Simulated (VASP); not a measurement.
# SnSe, energy along a vibration (SMASS = -2): which settings are enough?

SnSe, R3m (no. 160), 2 atoms in the cell. LDA, energy along a line of displacements; PAW potentials Sn_d, Se (LDA set). VASP 6.6.1.

Wanted: harmonic frequency within 1 %.

Mode: optical mode at Gamma along [111].

POSCAR:
```
SnSe
1.0
    0.0000000000      3.0100000000      3.0100000000
    3.0100000000      0.0000000000      3.0100000000
    3.0100000000      3.0100000000      0.0000000000
Sn Se
1 1
Direct
   -0.0015325180     -0.0015325180     -0.0015325180
    0.5023036964      0.5023036964      0.5023036964

    0.0023064396   0.0023064396   0.0023064396
   -0.0034670631  -0.0034670631  -0.0034670631
```

The series start from k mesh: 5 × 5 × 5; Cutoff (eV): 320; Step along the mode (Å): 0.02; Electronic threshold (eV): 1e-7; Precision and projection: Accurate, reciprocal space. Each series keeps the choices made before it.

## k mesh

| k mesh | Harmonic frequency (THz) | SCF iterations | Time (s) |
|---|---|---|---|
| 2 × 2 × 2 | -5.351 | 46 | 11 |
| 3 × 3 × 3 | -1.89 | 46 | 16 |
| 4 × 4 × 4 | -1.885 | 46 | 31 |
| 5 × 5 × 5 | -1.587 | 46 | 46 |
| 6 × 6 × 6 | -1.152 | 46 | 74 |
| 7 × 7 × 7 (reference) | -1.278 | 46 | 125 |

Chosen: 7 × 7 × 7; the next looser run already misses, so convergence isn't shown beyond this value.

## Cutoff (eV)

| Cutoff (eV) | Harmonic frequency (THz) | SCF iterations | Time (s) |
|---|---|---|---|
| 170 | -1.267 | 47 | 44 |
| 210 | -1.178 | 46 | 52 |
| 240 | -1.292 | 46 | 88 |
| 280 | -1.29 | 46 | 68 |
| 320 | -1.278 | 46 | 125 |
| 360 (reference) | -1.285 | 46 | 103 |

Chosen: 360.

## Step along the mode (Å)

| Step along the mode (Å) | Harmonic frequency (THz) | SCF iterations | Time (s) |
|---|---|---|---|
| 0.08 | -1.147 | 64 | 219 |
| 0.04 | -1.262 | 48 | 156 |
| 0.02 | -1.285 | 46 | 103 |
| 0.01 (reference) | -1.268 | 46 | 128 |

Chosen: 0.01.

## Electronic threshold (eV)

| Electronic threshold (eV) | Harmonic frequency (THz) | SCF iterations | Time (s) |
|---|---|---|---|
| 0.001 | -1.298 | 41 | 100 |
| 0.0001 | -1.268 | 42 | 113 |
| 1e-5 | -1.268 | 42 | 110 |
| 1e-6 | -1.268 | 44 | 118 |
| 1e-7 | -1.268 | 46 | 128 |
| 1e-8 (reference) | -1.268 | 47 | 140 |

Chosen: 0.0001, the loosest value from which every tighter one stays within half of the tolerance.

## Precision and projection

| Precision and projection | Harmonic frequency (THz) | SCF iterations | Time (s) |
|---|---|---|---|
| Accurate, reciprocal space | -1.268 | 42 | 113 |
| Normal, reciprocal space | -1.269 | 42 | 51 |
| Normal, Auto | 1.945 | 42 | 74 |

Chosen: Normal, reciprocal space, the fastest of those that stay within half of the tolerance.

## All choices together

| Input | Harmonic frequency (THz) | Time (s) |
|---|---|---|
| defaults on a coarse mesh (naive) | -1.861 | 3.0 |
| chosen settings | -1.269 | 51 |
| reference settings throughout | -1.268 | 140 |

The chosen settings stay within the tolerance of the reference run, but the reference itself isn't shown to be converged in: k mesh, Cutoff (eV), Step along the mode (Å).

## The input

INCAR:
```
SYSTEM = SnSe
  GGA = CA
  PREC = Normal
  ENCUT = 360
  EDIFF = 1E-4
  ALGO = Normal
  LREAL = .False.
  LASPH = .True.
  ISMEAR = 0
  SIGMA = 0.03
  ISYM = 0
  LWAVE = .False.
  LCHARG = .False.
  IBRION = 0
  SMASS = -2
  POTIM = 1
  NSW = 9
  NELMIN = 4
  KPAR = 2
```

KPOINTS:
```
Automatic mesh
0
Gamma
  7 7 7
  0 0 0
```

Commands:
```
cat potpaw_LDA.64/Sn_d/POTCAR potpaw_LDA.64/Se/POTCAR > POTCAR
mpirun -np 2 vasp_std > vasp.out
```

The chosen input took VASP 6.6.1 51 s on 2 cores (AMD EPYC 7R43 (Zen 3)), a shared host.

## An input that fails: electronic threshold far too loose

It ends without a complaint, but against the starting run it is off by 43 % in the harmonic frequency.

Changed tags against the starting input:
```
- EDIFF = 1E-7
- NELMIN = 4
+ EDIFF = 0.1
```
